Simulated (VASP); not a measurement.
# MgRh in VASP: further runs

Runs on MgRh. Level: r2SCAN. Tasks: single point.

Program: VASP 6.6.1. These are calculated values, not measurements. Logs are shortened: lines on timing, memory, paths and dates and some standing lists are left out, and cuts for length are marked.

## Step 1: The cell of the first run

Symmetry: Pm-3m, No. 221, cubic system. Conventional cell: a = 3.099 Å, b = 3.099 Å, c = 3.099 Å, α = 90.00°, β = 90.00°, γ = 90.00°. Mg (site symmetry m-3m) has 8 Rh at 2.68 Å and 6 Mg at 3.10 Å within 3.5 Å. Rh (site symmetry m-3m) has 8 Mg at 2.68 Å and 6 Rh at 3.10 Å within 3.5 Å.

## Step 2: Single point, r2SCAN

File POSCAR:

```
MgRh
1.0
    3.0992000000      0.0000000000      0.0000000000
    0.0000000000      3.0992000000      0.0000000000
    0.0000000000      0.0000000000      3.0992000000
Mg Rh
1 1
Direct
    0.0000000000      0.0000000000      0.0000000000
    0.5000000000      0.5000000000      0.5000000000
```

File INCAR.step1:

```
PREC = Accurate
ENCUT = 520
ISMEAR = -1
SIGMA = 0.1
LREAL = False
LASPH = True
NELM = 60
NBANDS = 16
GGA = PE
ALGO = Normal
EDIFF = 1E-4
LWAVE = True
LCHARG = False
```

File INCAR.step2:

```
PREC = Accurate
ENCUT = 520
EDIFF = 1E-6
ISMEAR = -1
SIGMA = 0.1
LREAL = False
LASPH = True
NELM = 60
ALGO = Normal
ISIF = 2
LWAVE = False
LCHARG = True
METAGGA = R2SCAN
LMIXTAU = True
LELF = True
LVHAR = True
NBANDS = 16
ISTART = 1
```

File KPOINTS:

```
Automatic mesh
0
Gamma
  7 7 7
```

Potentials or basis: VASP PAW PBE potentials, release 64 (Mg, Rh_pv).

Command:

```bash
> cat potpaw_PBE.64/Mg/POTCAR potpaw_PBE.64/Rh_pv/POTCAR > POTCAR
> cp INCAR.step1 INCAR
> mpirun -np 1 vasp_std > vasp.out
> cp INCAR.step2 INCAR
> mpirun -np 1 vasp_std > vasp.out
```

OUTCAR:

```text
PREC = Accurate
   ENCUT = 520
   EDIFF = 1E-6
   ISMEAR = -1
   LREAL = False
   LASPH = True
   NELM = 60
   ISIF = 2
   METAGGA = R2SCAN
   ISTART = 1

 ion  position               nearest neighbor table
   1  0.000  0.000  0.000-   2 2.68   2 2.68   2 2.68   2 2.68   2 2.68   2 2.68   2 2.68   2 2.68

   2  0.500  0.500  0.500-   1 2.68   1 2.68   1 2.68   1 2.68   1 2.68   1 2.68   1 2.68   1 2.68

  LATTYP: Found a simple cubic cell.
 ALAT       =     3.0992000000

  Lattice vectors:

 A1 = (   3.0992000000,   0.0000000000,   0.0000000000)
 A2 = (   0.0000000000,   3.0992000000,   0.0000000000)
 A3 = (   0.0000000000,   0.0000000000,   3.0992000000)

Analysis of symmetry for initial positions (statically):
=====================================================================
 Subroutine PRICEL returns:
 Original cell was already a primitive cell.

 Routine SETGRP: Setting up the symmetry group for a
 simple cubic supercell.

 Subroutine GETGRP returns: Found 48 space group operations
 (whereof 48 operations were pure point group operations)
 out of a pool of 48 trial point group operations.

The static configuration has the point symmetry O_h .

Analysis of symmetry for dynamics (positions and initial velocities):
=====================================================================
 Subroutine PRICEL returns:
 Original cell was already a primitive cell.

 Routine SETGRP: Setting up the symmetry group for a
 simple cubic supercell.

 Subroutine GETGRP returns: Found 48 space group operations
 (whereof 48 operations were pure point group operations)
 out of a pool of 48 trial point group operations.

The dynamic configuration has the point symmetry O_h .

 Subroutine INISYM returns: Found 48 space group operations
 (whereof 48 operations are pure point group operations),
 and found     1 'primitive' translations

----------------------------------------------------------------------------------------

                                     Primitive cell

  volume of cell :      29.7679

  direct lattice vectors                    reciprocal lattice vectors
     3.099200000  0.000000000  0.000000000     0.322663913  0.000000000  0.000000000
     0.000000000  3.099200000  0.000000000     0.000000000  0.322663913  0.000000000
     0.000000000  0.000000000  3.099200000     0.000000000  0.000000000  0.322663913

  length of vectors
[... 76 lines left out ...]
   NELM   =     60;   NELMIN=  2; NELMDL=  0     # of ELM steps
   EDIFF  = 0.1E-05   stopping-criterion for ELM
   LREAL  =      F    real-space projection
   EDIFFG = 0.1E-04   stopping-criterion for IOM
   NSW    =      0    number of steps for IOM
   IBRION =     -1    ionic relax: 0-MD 1-quasi-New 2-CG
   NFREE  =      0    steps in history (QN), initial steepest desc. (CG)
   ISIF   =      2    stress and relaxation
   ISYM   =      2    0-nonsym 1-usesym 2-fastsym
   POTIM  = 0.5000    time-step for ionic-motion
   TEBEG  =    0.0;   TEEND  =   0.0 temperature during run
   PSTRESS=    0.0 pullay stress
   NELECT =      17.0000    total number of electrons
   NUPDOWN=      -1.0000    fix difference up-down
   EMIN   =  10.00;   EMAX   =-10.00  energy-range for DOS
   EFERMI =   0.00;   METHOD = LEGACY
   ISMEAR =    -1;   SIGMA  =   0.10  broadening in eV -4-tet -1-fermi 0-gaus
   EFERMI_NEDOS =   21; number of points for ismear=-14 and -15
   IALGO  =     38    algorithm
   IMIX   =      4    mixing-type and parameters
     AMIX     =   0.40;   BMIX     =  1.00
     AMIX_MAG =   1.60;   BMIX_MAG =  1.00
  volume/ion in A,a.u.               =      14.88       100.44
  Fermi-wavevector in a.u.,A,eV,Ry     =   1.358235  2.566692 25.100054  1.844802
  Thomas-Fermi vector in A             =   2.485085
   LORBIT       =      0    0 simple, 1 ext, 2 COOP (PROOUT), +10 PAW based schemes
   METAGGA = R2SCAN    functional components
   LHFCALC =     F    Hartree Fock is set to
   AEXX    =    0.0000 exact exchange contribution
   IVDW    =     0    specifies the selected vdW correction
   LEPSILON=     F    determine dielectric tensor
   LRPA    =     F    only Hartree local field effects (RPA)
 non-spin polarized calculation
  energy-cutoff  :      520.00
  volume of cell :       29.77
 maximum number of plane-waves:       812
 NGX is ok and might be reduce to    24
   NGX = 11   NGY = 11   NGZ = 11

 number of electron      17.0000010 magnetization

 Free energy of the ion-electron system (eV)
  ---------------------------------------------------
  ext. energy  EPLUGINS =         0.00000000
  ---------------------------------------------------
  free energy    TOTEN  =       -29.26248320 eV

  energy without entropy =      -29.22102199  energy(sigma->0) =      -29.24175260

 E-fermi :   6.7104     XC(G=0): -12.5652

 val. band max:        6.6894965073   @ k =   0.4286   0.4286   0.0000
 cond. band min:       6.7292425515   @ k =   0.4286   0.4286   0.1429
 fundamental gap:      0.0397460442
 Fermi energy:         6.7103573370

 k-point     1 :       0.0000    0.0000    0.0000
  band No.  band energies     occupation
      1     -40.0346      2.00000
      2     -40.0346      2.00000
      3     -40.0346      2.00000
      4      -0.7170      2.00000
      5       3.5700      2.00000
      6       3.5700      2.00000
[... 357 lines left out ...]
      3     -40.1122      2.00000
      4       3.2209      2.00000
      5       3.3850      2.00000
      6       3.3850      2.00000
[... 8 lines left out ...]
     15      16.9985      0.00000
     16      18.9985      0.00000

------------------------ aborting loop because EDIFF is reached ----------------------------------------

  FORCE on cell =-STRESS in cart. coord.  units (eV):
  Direction    XX          YY          ZZ          XY          YZ          ZX
  --------------------------------------------------------------------------------------
  -------------------------------------------------------------------------------------
  Total       -0.1953254     -0.1953254     -0.1953254      0.0000000      0.0000000      0.0000000
  in kB      -10.5128490    -10.5128490    -10.5128490      0.0000000      0.0000000      0.0000000
  external PRESSURE =     -10.5128490 kB  Pullay stress =       0.0000000 kB

 VOLUME and BASIS-vectors are now :
 -----------------------------------------------------------------------------
  energy-cutoff  :      520.00
  volume of cell :       29.77
      direct lattice vectors                 reciprocal lattice vectors
     3.099200000  0.000000000  0.000000000     0.322663913  0.000000000  0.000000000
     0.000000000  3.099200000  0.000000000     0.000000000  0.322663913  0.000000000
     0.000000000  0.000000000  3.099200000     0.000000000  0.000000000  0.322663913

 POSITION                                       TOTAL-FORCE (eV/Angst)
 -----------------------------------------------------------------------------------
      0.00000      0.00000      0.00000         0.000000      0.000000      0.000000
      1.54960      1.54960      1.54960         0.000000      0.000000      0.000000
 -----------------------------------------------------------------------------------
    total drift:                                0.000000     -0.000000     -0.000000

  FREE ENERGIE OF THE ION-ELECTRON SYSTEM (eV)
  ---------------------------------------------------
  free  energy   TOTEN  =       -29.2624832018 eV

  energy  without entropy=      -29.2210219921  energy(sigma->0) =      -29.24175260
```

It took 26 s on 1 thread of AMD EPYC 7R13 (Zen 3), shared host; peak memory 0.11 GiB.

Results:

```
Free energy : -29.2625 eV
Pressure    : -1.1 GPa
```

Levels at points of the mesh, in eV from the Fermi level:
| k point | band 5 | band 6 | band 7 | band 8 | band 9 | band 10 | band 11 | band 12 | band 13 | band 14 |
| --- | --- | --- | --- | --- | --- | --- | --- | --- | --- | --- |
| (0.00, 0.00, 0.00) | -3.14 | -3.14 | -0.44 | -0.44 | -0.44 | 8.77 | 8.77 | 8.77 | 11.87 | 11.87 |

Caveat: the PAW data sets were made with another functional, which shifts forces and pressure a little.

## Step 3: Single point, r2SCAN

POSCAR: that of step 2 with these lines changed.

```diff
@@ -9,2 +9,2 @@
     0.0000000000      0.0000000000      0.0000000000
-    0.5000000000      0.5000000000      0.5000000000
+    0.5000000000      0.4838668043      0.5000000000
```

File INCAR.step1:

```
SYSTEM = MgRh
PREC     = Accurate       ! precision mode
ENCUT    = 520            ! plane-wave cutoff, eV
ISMEAR   = -1             ! smearing method
SIGMA    = 0.1            ! smearing width, eV
LREAL    = .False.        ! projectors in reciprocal space
LASPH    = .True.         ! aspherical terms in the spheres
NELM     = 100            ! most SCF steps
NBANDS   = 16             ! bands
GGA      = PE             ! functional
ALGO     = Normal         ! electronic algorithm
EDIFF    = 1E-4           ! SCF threshold, eV
LWAVE    = .True.         ! write WAVECAR
LCHARG   = .False.        ! write CHGCAR
```

File INCAR.step2:

```
SYSTEM = MgRh
PREC     = Accurate       ! precision mode
ENCUT    = 520            ! plane-wave cutoff, eV
EDIFF    = 1E-6           ! SCF threshold, eV
ISMEAR   = -1             ! smearing method
SIGMA    = 0.1            ! smearing width, eV
LREAL    = .False.        ! projectors in reciprocal space
LASPH    = .True.         ! aspherical terms in the spheres
NELM     = 100            ! most SCF steps
ALGO     = Normal         ! electronic algorithm
ISIF     = 2              ! what is computed and relaxed
LWAVE    = .False.        ! write WAVECAR
LCHARG   = .True.         ! write CHGCAR
METAGGA  = R2SCAN         ! meta-GGA
LMIXTAU  = .True.       
LELF     = .True.         ! ELF
LVHAR    = .True.       
NBANDS   = 16             ! bands
ISTART   = 1
```

File KPOINTS:

```
regular mesh
0
Gamma
  7 7 7
  0 0 0
```

Potentials or basis: VASP PAW PBE potentials, release 64 (Mg, Rh_pv).

Command:

```bash
> cat potpaw_PBE.64/Mg/POTCAR potpaw_PBE.64/Rh_pv/POTCAR > POTCAR
> cp INCAR.step1 INCAR
> mpirun -np 1 vasp_std > vasp.out
> cp INCAR.step2 INCAR
> mpirun -np 1 vasp_std > vasp.out
```

It took 43 s on 1 thread of AMD EPYC 7R13 (Zen 3), shared host; peak memory 0.12 GiB.

It converged, with:

| Item | Value |
| --- | --- |
| Free energy | -29.2553 eV |
| Pressure | -0.9 GPa |
| Largest force | 0.287 eV/Å |

Forces on the atoms (eV/Å):
```
Mg   0.000 -0.287  0.000
Rh   0.000  0.287  0.000
```

Stress tensor (GPa, compression positive):
```
-0.90  0.00  0.00
 0.00 -1.03  0.00
 0.00  0.00 -0.90
```

Levels at points of the mesh, in eV from the Fermi level:
| k point | band 6 | band 7 | band 8 | band 9 | band 10 | band 11 | band 12 | band 13 |
| --- | --- | --- | --- | --- | --- | --- | --- | --- |
| (0.00, 0.00, 0.00) | -3.14 | -0.44 | -0.44 | -0.44 | 8.77 | 8.77 | 8.77 | 11.87 |

Caveat: the PAW data sets were made with another functional, which shifts forces and pressure a little.

## Step 4: Single point, r2SCAN

POSCAR: that of step 3 with these lines changed.

```diff
@@ -9,2 +9,2 @@
     0.0000000000      0.0000000000      0.0000000000
-    0.5000000000      0.4838668043      0.5000000000
+    0.5000000000      0.4919334022      0.5000000000
```

File INCAR.step1:

```
SYSTEM = MgRh
PREC = Accurate
ENCUT = 520
ISMEAR = -1
SIGMA = 0.1
LREAL = .FALSE.
LASPH = .TRUE.
NELM = 100
NBANDS = 16
GGA = PE
ALGO = Normal
EDIFF = 1E-4
LWAVE = .TRUE.
LCHARG = .FALSE.
```

File INCAR.step2:

```
SYSTEM = MgRh
PREC = Accurate
ENCUT = 520
EDIFF = 1E-7
ISMEAR = -1
SIGMA = 0.1
LREAL = .FALSE.
LASPH = .TRUE.
NELM = 100
ALGO = Normal
ISIF = 2
LWAVE = .FALSE.
LCHARG = .TRUE.
METAGGA = R2SCAN
LMIXTAU = .TRUE.
LELF = .TRUE.
LVHAR = .TRUE.
NBANDS = 16
ISTART = 1
```

File KPOINTS:

```
regular mesh
0
G
  7 7 7
  0 0 0
```

Command:

```bash
> cat potpaw_PBE.64/Mg/POTCAR potpaw_PBE.64/Rh_pv/POTCAR > POTCAR
> cp INCAR.step1 INCAR
> mpirun -np 1 vasp_std > vasp.out
> cp INCAR.step2 INCAR
> mpirun -np 1 vasp_std > vasp.out
```

Run time: 46 s. Hardware: 1 thread of AMD EPYC 7R13 (Zen 3), shared host; peak memory 0.12 GiB.

It converged, with:

| Item | Value |
| --- | --- |
| Free energy | -29.2607 eV |
| Pressure | -1.0 GPa |
| Largest force | 0.143 eV/Å |

Forces on the atoms (eV/Å):
```
Mg   0.000 -0.143  0.000
Rh   0.000  0.143  0.000
```

Levels at points of the mesh, in eV from the Fermi level:
```
           k point  band 6  band 7  band 8  band 9  band 10  band 11  band 12  band 13
(0.00, 0.00, 0.00)   -3.14   -0.44   -0.44   -0.44     8.77     8.77     8.77    11.87
```

Caveat: the PAW data sets were made with another functional, which shifts forces and pressure a little.

## Step 5: Single point, r2SCAN

POSCAR: that of step 4 with these lines changed.

```diff
@@ -9,2 +9,2 @@
     0.0000000000      0.0000000000      0.0000000000
-    0.5000000000      0.4919334022      0.5000000000
+    0.5000000000      0.5080665978      0.5000000000
```

File INCAR.step1:

```
SYSTEM = MgRh
  PREC = Accurate
  ENCUT = 520
  ISMEAR = -1
  SIGMA = 0.1
  LREAL = .FALSE.
  LASPH = .TRUE.
  NELM = 100
  NBANDS = 16
  GGA = PE
  ALGO = Normal
  EDIFF = 1E-4
  LWAVE = .TRUE.
  LCHARG = .FALSE.
```

File INCAR.step2:

```
SYSTEM = MgRh
  PREC = Accurate
  ENCUT = 520
  EDIFF = 1E-7
  ISMEAR = -1
  SIGMA = 0.1
  LREAL = .FALSE.
  LASPH = .TRUE.
  NELM = 100
  ALGO = Normal
  ISIF = 2
  LWAVE = .FALSE.
  LCHARG = .FALSE.
  METAGGA = R2SCAN
  LMIXTAU = .TRUE.
  NBANDS = 16
  ISTART = 1
```

KPOINTS is that of step 4.

Command:

```bash
> cat potpaw_PBE.64/Mg/POTCAR potpaw_PBE.64/Rh_pv/POTCAR > POTCAR
> cp INCAR.step1 INCAR
> mpirun -np 1 vasp_std > vasp.out
> cp INCAR.step2 INCAR
> mpirun -np 1 vasp_std > vasp.out
```

Run time: 46 s. Hardware: 1 thread of AMD EPYC 7R13 (Zen 3), shared host; peak memory 0.12 GiB.

It converged, with:

- Free energy: -29.2607 eV
- Pressure: -1.0 GPa
- Largest force: 0.143 eV/Å

Forces on the atoms (eV/Å):
```
Mg   0.000  0.143  0.000
Rh   0.000 -0.143  0.000
```

Levels at points of the mesh, in eV from the Fermi level:
```
           k point  band 7  band 8  band 9  band 10  band 11  band 12
(0.00, 0.00, 0.00)   -0.44   -0.44   -0.44     8.77     8.77     8.77
```

Caveat: the PAW data sets were made with another functional, which shifts forces and pressure a little.

## Step 6: Single point, r2SCAN

POSCAR: that of step 5 with these lines changed.

```diff
@@ -9,2 +9,2 @@
     0.0000000000      0.0000000000      0.0000000000
-    0.5000000000      0.5080665978      0.5000000000
+    0.5000000000      0.5161331957      0.5000000000
```

File INCAR.step1:

```
PREC = Accurate ; ENCUT = 520
ISMEAR = -1 ; SIGMA = 0.1
LREAL = False ; LASPH = True
NELM = 100 ; NBANDS = 16
GGA = PE ; ALGO = Normal
EDIFF = 1E-4 ; LWAVE = True
LCHARG = False
```

File INCAR.step2:

```
PREC = Accurate ; ENCUT = 520
EDIFF = 1E-6 ; ISMEAR = -1
SIGMA = 0.1 ; LREAL = False
LASPH = True ; NELM = 100
ALGO = Normal ; ISIF = 2
LWAVE = False ; LCHARG = False
METAGGA = R2SCAN ; LMIXTAU = True
NBANDS = 16 ; ISTART = 1
```

File KPOINTS:

```
Automatic mesh
0
Gamma
  7 7 7
```

Potentials or basis: VASP PAW PBE potentials, release 64 (Mg, Rh_pv).

Command:

```bash
> cat potpaw_PBE.64/Mg/POTCAR potpaw_PBE.64/Rh_pv/POTCAR > POTCAR
> cp INCAR.step1 INCAR
> mpirun -np 1 vasp_std > vasp.out
> cp INCAR.step2 INCAR
> mpirun -np 1 vasp_std > vasp.out
```

Wall time 44 s (1 thread of AMD EPYC 7R13 (Zen 3), shared host); peak memory 0.12 GiB.

It converged, with:

```yaml
Free_energy: -29.2553 eV
Pressure: -0.9 GPa
Largest_force: 0.287 eV/Å
```

Forces on the atoms (eV/Å):
```
Mg   0.000  0.287  0.000
Rh   0.000 -0.287  0.000
```

Stress tensor (GPa, compression positive):
```
-0.90  0.00  0.00
 0.00 -1.03  0.00
 0.00  0.00 -0.90
```

Levels at points of the mesh, in eV from the Fermi level:
| k point | band 5 | band 6 | band 7 | band 8 | band 9 | band 10 | band 11 | band 12 | band 13 | band 14 |
| --- | --- | --- | --- | --- | --- | --- | --- | --- | --- | --- |
| (0.00, 0.00, 0.00) | -3.14 | -3.14 | -0.44 | -0.44 | -0.44 | 8.77 | 8.77 | 8.77 | 11.87 | 11.88 |

Caveat: the PAW data sets were made with another functional, which shifts forces and pressure a little.
